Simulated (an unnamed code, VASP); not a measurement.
# MgPd in two plane-wave programs

One calculation is typed for both programs; each brings its own data sets. How far apart do they land? The cell is taken from a series of runs on this material, whose earlier steps may have relaxed, scaled, displaced or heated it; both programs get it as it stands.

Main program and level: unnamed code; plane waves, with VASP 6.6.1 beside it; PBEsol.

## (1) The starting structure

Symmetry: Pm-3m, No. 221, cubic system. Conventional cell: a = 3.142 Å, b = 3.142 Å, c = 3.142 Å, α = 90.00°, β = 90.00°, γ = 90.00°. Nearest to Mg lie 8 Pd at 2.72 Å. Nearest to Pd lie 8 Mg at 2.72 Å. Farther neighbours are not listed.

## (2) the unnamed code: zone-centre phonons, PBEsol

The unnamed code runs on its default PAW (the set named soft_2) files.

Second derivatives magnify differences that forces hide, and they need a tight electronic threshold.

File input.yaml:

```yaml
crystal:
  lattice:
    - [3.1421578943, 0.0, 0.0]
    - [0.0, 3.1421578943, 0.0]
    - [0.0, 0.0, 3.1421578943]
  atoms:
    - { symbol: Mg, position: [0.0, 0.0, 0.0] }
    - { symbol: Pd, position: [0.5, 0.5, 0.5] }
kpoints:
  mp_grid: { grid: [16, 16, 16] }
hamiltonian:
  xc: pbesol
scf:
  occupations: { method: methfessel_paxton, width: 0.2 }
output:
  eigenvalues: true
phonons:
  method: dfpt
```

On the command line:

```sh
dft run input.yaml --threads 4 --pin off --max-ram 7168MiB --backend cpu --events-out ev --progress --plain --runs-dir out
```

Numbers of over 12 decimals in the logs are rounded to 6 here.

Output:

```text
Engine: dft, aarch64-unknown-linux-gnu
Pseudopotentials: kind: paw
Pseudopotential: Mg, paw, valence charge 10, recommended cutoff 420 eV (normal), Mg.paw
Pseudopotential: Pd, paw, valence charge 18, recommended cutoff 420 eV (normal), Pd.paw
Functional definition: PBEsol
  exchange = pbesol_x
  correlation = pbesol_c
Crystal: 2 atoms, lattice volume = 31.023 Å³
Basis set: ecut = 420 eV, 619 PW (Γ), exchange–correlation on 48×48×48 points (8 copies of the dense FFT grid, shifted against one another)
Bands: 18, of which v1, the nominal top of the filled ones, is band 14 counted from 1 (13 counted from 0)
Symmetry: 48 space group operations
k-points: 405 of 4096 (irreducible under 8 space group operations, time reversal used)
Non-local potential: Mg, projectors of the file, l = 0: 3, l = 1: 2, l = 2: 1
Non-local potential: Pd, projectors of the file, l = 0: 2, l = 1: 2, l = 2: 2, l = 3: 1
PAW form: soft (Blöchl's): semilocal exchange-correlation on the pseudo side does not see the compensation charge
PAW frozen core: Mg, regenerated for the run's functional, and the local potential with it (the file was generated under x = pbe(κ = 0.804, μ = 0.219515), c = pbe(β = 0.066725))
PAW frozen core: Pd, regenerated for the run's functional, and the local potential with it (the file was generated under x = pbe(κ = 0.804, μ = 0.219515), c = pbe(β = 0.066725))
PAW one-centre angular grid: Mg, 110 points (default); XC on 64 Gauss nodes
PAW one-centre angular grid: Pd, 590 points (default); XC on 64 Gauss nodes
Initial density: superposition of atomic densities (neutral atoms: chi_scale 0, normalization atom), corrected by the library's trained network
Initial wavefunctions: pseudopotential atomic-orbital guess
Functional: x = pbesol(κ = 0.804, μ = 0.123457), c = pbesol(β = 0.046)
SCF iter   1: F=—  HF=-8820.104061 eV  |F-HF|=—  |Δ(HF+E_count)|=         —  Δρ=8.87e-3  dr2=2.53e-2  ethr=1.77e-3  ⟨swp⟩=5.0  Hψ=32935  notcnv=0
preconditioner: auto → none  [metal: Δε(μ)=0.028 eV  Ē_g=9.340 eV  σ=0.200 eV  W_gap=0.12  n_scr=6 (ndim 8)  ℏωp=23.1 eV  f_vac=0.000  D(μ)=0.73/eV (n_scr^D=6)  sad-step TF]
SCF iter   2: F=—  HF=-8820.100100 eV  |F-HF|=—  |Δ(HF+E_count)|=   3.96e-3  S|Δr|=    0.00e0  Δρ=4.39e-3  dr2=6.99e-3  ethr=9.04e-5  ⟨swp⟩=1.1  Hψ=10730  notcnv=0
SCF iter   3: F=—  HF=-8820.098622 eV  |F-HF|=—  |Δ(HF+E_count)|=   1.48e-3  S|Δr|=    0.00e0  Δρ=4.25e-4  dr2=5.24e-5  ethr=2.49e-5  ⟨swp⟩=2.0  Hψ=8736  notcnv=0
SCF iter   4: F=—  HF=-8820.098612 eV  |F-HF|=—  |Δ(HF+E_count)|=   1.09e-5  S|Δr|=    0.00e0  Δρ=5.27e-5  dr2=3.19e-7  ethr=1.87e-7  ⟨swp⟩=2.3  Hψ=10359  notcnv=0
SCF iter   5: F=—  HF=-8820.098612 eV  |F-HF|=—  |Δ(HF+E_count)|=   6.88e-7  S|Δr|=    0.00e0  Δρ=1.40e-5  dr2=4.11e-8  ethr=1.14e-9  ⟨swp⟩=2.0  Hψ=12679  notcnv=0
SCF iter   6: F=—  HF=-8820.098612 eV  |F-HF|=—  |Δ(HF+E_count)|=   5.00e-9  S|Δr|=    0.00e0  Δρ=8.89e-7  dr2=1.58e-10  ethr=1.47e-10  ⟨swp⟩=2.5  Hψ=11505  notcnv=0
SCF iter   7: F=-8820.098612 eV  HF=-8820.098612 eV  |F-HF|=1.82e-12  |Δ(HF+E_count)|=  1.09e-11  S|Δr|=    0.00e0  Δρ=8.78e-8  dr2=1.18e-12  ethr=1.00e-12  ⟨swp⟩=5.5  Hψ=29717  notcnv=0
SCF 1 converged in 7 iterations: F = -8820.098612 eV  dr2 = 1.18e-12
  greatest PAW one-centre occupation: 1.000 electrons in one spin orbital (limit 2), on the Mg atom at site 0 (counted from 0), in its partial waves of l = 0
DFPT response loops at Γ: preconditioner auto → Kerker (q_TF=auto, 2.682 Å⁻¹) (partly filled bands, converged f_vac=0.000); β = 1.00, the filter's whole step (`scf.mixing.beta` (0.50) is not read by the response loops under this deck's `scf.mixing.preconditioner`; to damp them name `kerker` or `kerker_dos`, under which they read `scf.mixing.beta`, and type it under 1.00, their step now; both keys bind the ground state too); Broyden in place of MSR1
SCF converged after 7 iterations
Stability not checked: this state was not tested for a lower state beside it, because cold or Methfessel-Paxton smearing, or corrected tetrahedra, fill the levels in a way that the test cannot read (fill_not_monotonic; see scf.lower_state_search)
Free energy (F): -8820.098612 eV
Harris-Foulkes:  -8820.098612 eV  (|F-HF|=1.82e-12)
Internal energy: -8820.099341 eV  (E = F + TS)
E sigma→0 (E₀):  -8820.098794 eV
Entropy (-TS):   0.000729 eV (0.364 meV/atom)
Fermi energy:    13.873650 eV
--- Per-component energies (eV) ---
  E_band       = -518.556591
  E_kinetic    = 592.588775
  E_local      = -3472.730367  (includes V_loc(G=0)·N_el)
  E_nonlocal   = 314.888745
  E_hartree    = 1326.564645
  E_xc         = -197.683880
  E_vxc        = -250.111117  (∫ρ·V_xc dr)
  E_paw        = -3966.037998  (= ΣΔE_a)
  E_vpaw       = -356.322140  (= ΣTr[D̂ρ^β])
  E_aug_tail   = 0.000170  (compensation charges beyond the density's cutoff)
  E_ewald      = -3418.050817
  E_core_change = 0.361386  (= ΣΔE_core)
  E_smearing   = 0.000729  (= −TS)
  E_closure    = -0.000000  (closes the sum)
  Σ components = -8820.098612   (vs F -8820.098612, Δ=0.00e0)
--- Band table (eV; the first three rows and the last of 405) ---
  k-point 0: bands = [... 10 lower, 9.7122, 11.7647, 11.7647, 11.7647, 20.9407, 20.9407, 20.9407, 23.7605]
  k-point 1: bands = [... 10 lower, 9.7407, 11.7304, 11.7304, 11.7685, 20.3336, 21.0320, 21.0320, 23.7085]
  k-point 2: bands = [... 10 lower, 9.8223, 11.6350, 11.6350, 11.7795, 19.1430, 21.2972, 21.2972, 23.5595]
  k-point 404: bands = [... 10 lower, 9.5465, 12.5306, 12.5306, 17.2593, 17.2593, 17.2593, 20.2667, 21.0756]
--- Phonons (Γ-DFPT): 2 representative perturbations + reference, on 405 of 4096 k-points (Σ response iterations 7) ---
  k mesh reduced under 8 symmetry operations, with k and −k counted as one. Each operation leaves every solved perturbation unchanged. A smaller set is not used because it would not reduce the number of displacements times k-points to solve
  ASR residual: 1.617e-5 → 0.000e0 eV/Å²; symmetrization residual: 4.636e-6 eV/Å²
  ASR residual per site (eV/Å²): 1.62e-5 2.85e-6
  Γ frequencies (cm⁻¹): 0.00 0.00 0.00 248.30 248.30 248.30
  non-analytic LO–TO correction: not included (Born effective charges unavailable; polar crystals: no LO–TO splitting at Γ)
```

It took 26 s on 4 threads of Arm Neoverse N1, shared host; peak memory 0.82 GiB.

## (3) VASP: zone-centre phonons, PBEsol

The same cell, functional, mesh and smearing now go to VASP, with its own data sets.

Lines of VASP's logs that name or quote its potential files are left out.

File INCAR:

```
SYSTEM = MgPd
PREC = Accurate
ENCUT = 600
EDIFF = 1E-08
NELM = 120
ISMEAR = 1
SIGMA = 0.2
LREAL = .FALSE.
ALGO = Normal
GGA = PS
NBANDS = 12
LASPH = .TRUE.
LORBIT = 11
LWAVE = .FALSE.
LCHARG = .FALSE.
ISIF = 2
IBRION = 8
GGA_COMPAT = .FALSE.
KPAR = 2
```

File POSCAR:

```
MgPd
1.0
    3.1421578943      0.0000000000      0.0000000000
    0.0000000000      3.1421578943      0.0000000000
    0.0000000000      0.0000000000      3.1421578943
Mg Pd
1 1
Direct
    0.0000000000      0.0000000000      0.0000000000
    0.5000000000      0.5000000000      0.5000000000
```

File KPOINTS:

```
Automatic mesh
0
Gamma
16 16 16
0 0 0
```

Potentials, in the order of the species: Mg and Pd (PBE family, release 64).

On the command line:

```sh
mpirun -np 2 vasp_std
```

Output:

```text
[banner, memory and clock lines left out]
running    2 mpi-ranks, on    1 nodes
 distrk:  each k-point on    1 cores,    2 groups
 distr:  one band on    1 cores,    1 groups

 POSCAR found type information on POSCAR MgPd
 POSCAR found :  2 types and       2 ions
|                                                                             |
|               ----> ADVICE to this user running VASP <----                  |
|                                                                             |
|     You enforced a specific xc type in the INCAR file but a different       |
|     [... a line on the potential file left out ...]
|     I HOPE YOU KNOW WHAT YOU ARE DOING!                                     |
|                                                                             |

 LDA part: xc-table for (Slater+PW92), standard interpolation
 POSCAR, INCAR and KPOINTS ok, starting setup
 FFT: planning ... GRIDC
 FFT: planning ... GRID_SOFT
 FFT: planning ... GRID
 WAVECAR not read
 entering main loop
       N       E                     dE             d eps       ncg     rms          rms(c)
DAV:   1     0.492699736866E+02    0.49270E+02   -0.63514E+03  4144   0.100E+03
DAV:   2    -0.831158019408E+01   -0.57582E+02   -0.53551E+02  4372   0.180E+02
DAV:   3    -0.940031174693E+01   -0.10887E+01   -0.10852E+01  4776   0.258E+01
DAV:   4    -0.940547882314E+01   -0.51671E-02   -0.51667E-02  4348   0.195E+00
DAV:   5    -0.940555368242E+01   -0.74859E-04   -0.74859E-04  4808   0.247E-01    0.509E+00
DAV:   6    -0.917409082173E+01    0.23146E+00   -0.27062E+00  4312   0.125E+01    0.144E+00
DAV:   7    -0.910757425437E+01    0.66517E-01   -0.29933E-01  4264   0.440E+00    0.913E-01
DAV:   8    -0.909122633340E+01    0.16348E-01   -0.10378E-02  4568   0.796E-01    0.984E-02
DAV:   9    -0.909098991944E+01    0.23641E-03   -0.87733E-04  4664   0.240E-01    0.550E-02
DAV:  10    -0.909097600105E+01    0.13918E-04   -0.13479E-05  4624   0.305E-02    0.242E-03
DAV:  11    -0.909097580601E+01    0.19504E-06   -0.53115E-07  4748   0.578E-03    0.173E-03
DAV:  12    -0.909097576360E+01    0.42407E-07   -0.14739E-08  4244   0.110E-03    0.136E-04
DAV:  13    -0.909097576674E+01   -0.31436E-08   -0.54500E-10  2452   0.205E-04
   1 F= -.90909758E+01 E0= -.90912226E+01  d E =0.740473E-03
 Linear response reoptimize wavefunctions to high precision
DAV:   1    -0.909097577217E+01   -0.54297E-08   -0.50827E-11  2676   0.631E-05
DAV:   2    -0.909097577217E+01    0.57980E-11   -0.11414E-11  2260   0.230E-05
 Linear response DOF=           2
 Linear response progress:
  Degree of freedom:   1/  2
       N       E                     dE             d eps       ncg     rms          rms(c)
RMM:   1    -0.229047182028E-02   -0.22905E-02   -0.25959E-03 18187   0.354E-01
RMM:   2    -0.221519082018E-02    0.75281E-04   -0.75863E-05 14962   0.559E-02    0.379E-02
RMM:   3    -0.219735760809E-02    0.17833E-04   -0.47298E-05 15218   0.394E-02    0.184E-02
RMM:   4    -0.222148474498E-02   -0.24127E-04   -0.22732E-05 15147   0.263E-02    0.504E-03
RMM:   5    -0.222838305755E-02   -0.68983E-05   -0.96981E-07 15168   0.750E-03    0.782E-04
RMM:   6    -0.222856345203E-02   -0.18039E-06   -0.33180E-08 15499   0.116E-03    0.338E-04
RMM:   7    -0.222860448817E-02   -0.41036E-07   -0.20222E-08 15590   0.862E-04    0.109E-04
RMM:   8    -0.222863854250E-02   -0.34054E-07   -0.24520E-10 15913   0.167E-04    0.625E-05
RMM:   9    -0.222866428526E-02   -0.25743E-07    0.17621E-10 16138   0.704E-05    0.222E-05
RMM:  10    -0.222868035532E-02   -0.16070E-07    0.73485E-11 16036   0.437E-05    0.585E-06
RMM:  11    -0.222867987340E-02    0.48191E-09   -0.30888E-10 16405   0.100E-05    0.321E-06
 first order change of Fermi-energy   0.50941E-05
 force on displaced ion       1 direction 1 :  -4.524  -0.000  -0.000
 Linear response progress:
  Degree of freedom:   2/  2
       N       E                     dE             d eps       ncg     rms          rms(c)
RMM:   1    -0.252909897551E+00   -0.25291E+00   -0.23186E-01 15352   0.365E+00
RMM:   2    -0.254505444864E+00   -0.15955E-02   -0.27411E-03 14754   0.414E-01    0.878E-02
RMM:   3    -0.254675186342E+00   -0.16974E-03   -0.83005E-05 16457   0.745E-02    0.494E-02
RMM:   4    -0.255050321399E+00   -0.37514E-03   -0.19166E-04 16173   0.864E-02    0.103E-02
RMM:   5    -0.254955036221E+00    0.95285E-04   -0.60745E-06 16523   0.187E-02    0.394E-03
RMM:   6    -0.254943492900E+00    0.11543E-04   -0.21106E-07 16966   0.338E-03    0.235E-03
RMM:   7    -0.254909783387E+00    0.33710E-04   -0.11049E-08 16912   0.959E-04    0.104E-03
RMM:   8    -0.254891783278E+00    0.18000E-04   -0.77905E-08 16277   0.173E-03    0.110E-04
RMM:   9    -0.254892063344E+00   -0.28007E-06   -0.31676E-09 17672   0.263E-04    0.816E-05
RMM:  10    -0.254892653911E+00   -0.59057E-06   -0.16656E-09 16773   0.154E-04    0.396E-06
RMM:  11    -0.254892697442E+00   -0.43531E-07    0.45301E-09 18194   0.458E-05    0.916E-07
RMM:  12    -0.254892700589E+00   -0.31466E-08   -0.11209E-08 17661   0.314E-05    0.141E-06
 first order change of Fermi-energy   0.11711E-02
 force on displaced ion       2 direction 1 :  -4.521  -0.000   0.000
 Linear response finished
```

OUTCAR, selected parts (step 3):

```text
ion  position               nearest neighbor table
   1  0.000  0.000  0.000-   2 2.72   2 2.72   2 2.72   2 2.72   2 2.72   2 2.72   2 2.72   2 2.72

  LATTYP: Found a simple cubic cell.
 ALAT       =     3.1421578943

 Subroutine GETGRP returns: Found 48 space group operations
 (whereof 48 operations were pure point group operations)

The static configuration has the point symmetry O_h .

 Found    165 irreducible k-points:

   k-points           NKPTS =    165   k-points in BZ     NKDIM =    165   number of bands    NBANDS=     12

   dimension x,y,z NGX =    28 NGY =   28 NGZ =   28
   dimension x,y,z NGXF=    56 NGYF=   56 NGZF=   56

   ENCUT  =  600.0 eV  44.10 Ry    6.64 a.u.   6.28  6.28  6.28*2*pi/ulx,y,z

   NELECT =      12.0000    total number of electrons

 k-points in reciprocal lattice and weights: Automatic mesh
   0.00000000  0.00000000  0.00000000       0.000
   0.06250000  0.00000000  0.00000000       0.001
   0.12500000  0.00000000  0.00000000       0.001
   0.18750000  0.00000000  0.00000000       0.001
   0.25000000  0.00000000  0.00000000       0.001
   0.31250000  0.00000000  0.00000000       0.001
   0.37500000  0.00000000  0.00000000       0.001
   0.43750000  0.00000000  0.00000000       0.001
   0.50000000  0.00000000  0.00000000       0.001
[...]
0.50000000  0.50000000  0.43750000       0.001
   0.50000000  0.50000000  0.50000000       0.000

 average (electrostatic) potential at core
       1 -33.5777       2 -73.6416

  Total       -0.0021519     -0.0021519     -0.0021519      0.0000000     -0.0000000      0.0000000
  in kB       -0.1111369     -0.1111369     -0.1111369      0.0000000     -0.0000000      0.0000000
  external PRESSURE =      -0.1111369 kB  Pullay stress =       0.0000000 kB

  energy-cutoff  :      600.00
  volume of cell :       31.02
      direct lattice vectors                 reciprocal lattice vectors
     3.142157894  0.000000000  0.000000000     0.318252626  0.000000000  0.000000000
     0.000000000  3.142157894  0.000000000     0.000000000  0.318252626  0.000000000
     0.000000000  0.000000000  3.142157894     0.000000000  0.000000000  0.318252626

 POSITION                                       TOTAL-FORCE (eV/Angst)
 -----------------------------------------------------------------------------------
      0.00000      0.00000      0.00000         0.000000      0.000000      0.000000
      1.57108      1.57108      1.57108         0.000000      0.000000      0.000000
 -----------------------------------------------------------------------------------
    total drift:                                0.000000      0.000000      0.000000

 Eigenvectors and eigenvalues of the dynamical matrix
 ----------------------------------------------------

   1 f  =    7.474884 THz    46.966083 2PiTHz  249.335302 cm-1    30.913624 meV
             X         Y         Z           dx          dy          dz
      0.000000  0.000000  0.000000    -0.000000    0.902328   -0.000000
      1.571079  1.571079  1.571079    -0.000000   -0.431051    0.000000

   2 f  =    7.474884 THz    46.966083 2PiTHz  249.335302 cm-1    30.913624 meV
             X         Y         Z           dx          dy          dz
      0.000000  0.000000  0.000000    -0.000000   -0.000000   -0.902328
      1.571079  1.571079  1.571079     0.000000    0.000000    0.431051

   3 f  =    7.474884 THz    46.966083 2PiTHz  249.335302 cm-1    30.913624 meV
             X         Y         Z           dx          dy          dz
      0.000000  0.000000  0.000000     0.902328   -0.000000   -0.000000
      1.571079  1.571079  1.571079    -0.431051    0.000000    0.000000

   4 f/i=    0.001153 THz     0.007242 2PiTHz    0.038447 cm-1     0.004767 meV
             X         Y         Z           dx          dy          dz
      0.000000  0.000000  0.000000     0.431051    0.000000   -0.000000
      1.571079  1.571079  1.571079     0.902328    0.000000    0.000000

   5 f/i=    0.001153 THz     0.007242 2PiTHz    0.038447 cm-1     0.004767 meV
             X         Y         Z           dx          dy          dz
      0.000000  0.000000  0.000000    -0.000000    0.431051   -0.000000
      1.571079  1.571079  1.571079    -0.000000    0.902328    0.000000

   6 f/i=    0.001153 THz     0.007242 2PiTHz    0.038447 cm-1     0.004767 meV
             X         Y         Z           dx          dy          dz
      0.000000  0.000000  0.000000    -0.000000   -0.000000   -0.431051
      1.571079  1.571079  1.571079     0.000000    0.000000   -0.902328

 ELASTIC MODULI CONTR FROM IONIC RELAXATION (kBar)
 Direction    XX          YY          ZZ          XY          YZ          ZX
 --------------------------------------------------------------------------------
 XX           0.0000      0.0000      0.0000      0.0000      0.0000      0.0000
 YY           0.0000      0.0000      0.0000      0.0000      0.0000      0.0000
 ZZ           0.0000      0.0000      0.0000      0.0000      0.0000      0.0000
 XY           0.0000      0.0000      0.0000      0.0000      0.0000      0.0000
 YZ           0.0000      0.0000      0.0000      0.0000      0.0000      0.0000
 ZX           0.0000      0.0000      0.0000      0.0000      0.0000      0.0000
 --------------------------------------------------------------------------------
```

## (4) Side by side

Known differences besides the potentials themselves: the data sets hold 28 valence electrons in the unnamed code (on its default PAW (the set named soft_2) files) and 12 in VASP; the cutoff is 420 eV in the unnamed code and 600 eV in VASP; the unnamed code makes its cores anew for this functional, VASP keeps those of its PBE data sets. Total energies have different zeros and are not compared.

The two programs side by side:

| quantity | unnamed code | VASP | difference |
| --- | --- | --- | --- |
| optical mode 1 to 3 (cm⁻¹) | 248.3 | 249.3 | -0.42 % |

Modes are paired by rising frequency, not by their patterns, so a pair may set unlike modes beside each other; they are those without the splitting of longitudinal modes.

## (5) Results

| Property | Result |
| --- | --- |
| r.m.s. difference of the optical zone-centre modes, each program's sorted by frequency (zone-centre phonons, PBEsol) | 1.0 cm⁻¹ |

What this shows: The r.m.s. difference of the optical zone-centre modes, each program's sorted by frequency is 1.0 cm⁻¹ (zone-centre phonons, PBEsol). The data sets hold unlike numbers of valence electrons (28 in the unnamed code and 12 in VASP), so part of the differences may come from the potentials. Such differences can come from data sets, numerical settings and the points named under the comparisons, not from the functional's error against experiment.

[Lines on the potential files, build, host, timing and source positions are cut from VASP's logs without a mark.]

[Logs are printed without paths, hosts, clocks, repeated set-up lines and the standing remarks that a program may print on its own settings, such as how far it seeks lower states.]

[Hosts, paths, dates, database ids (printed as entryN), source tags and the programs' standing remarks are cut or masked in the printed files.]

[VASP runs that did not converge can be left out without a line of their own.]
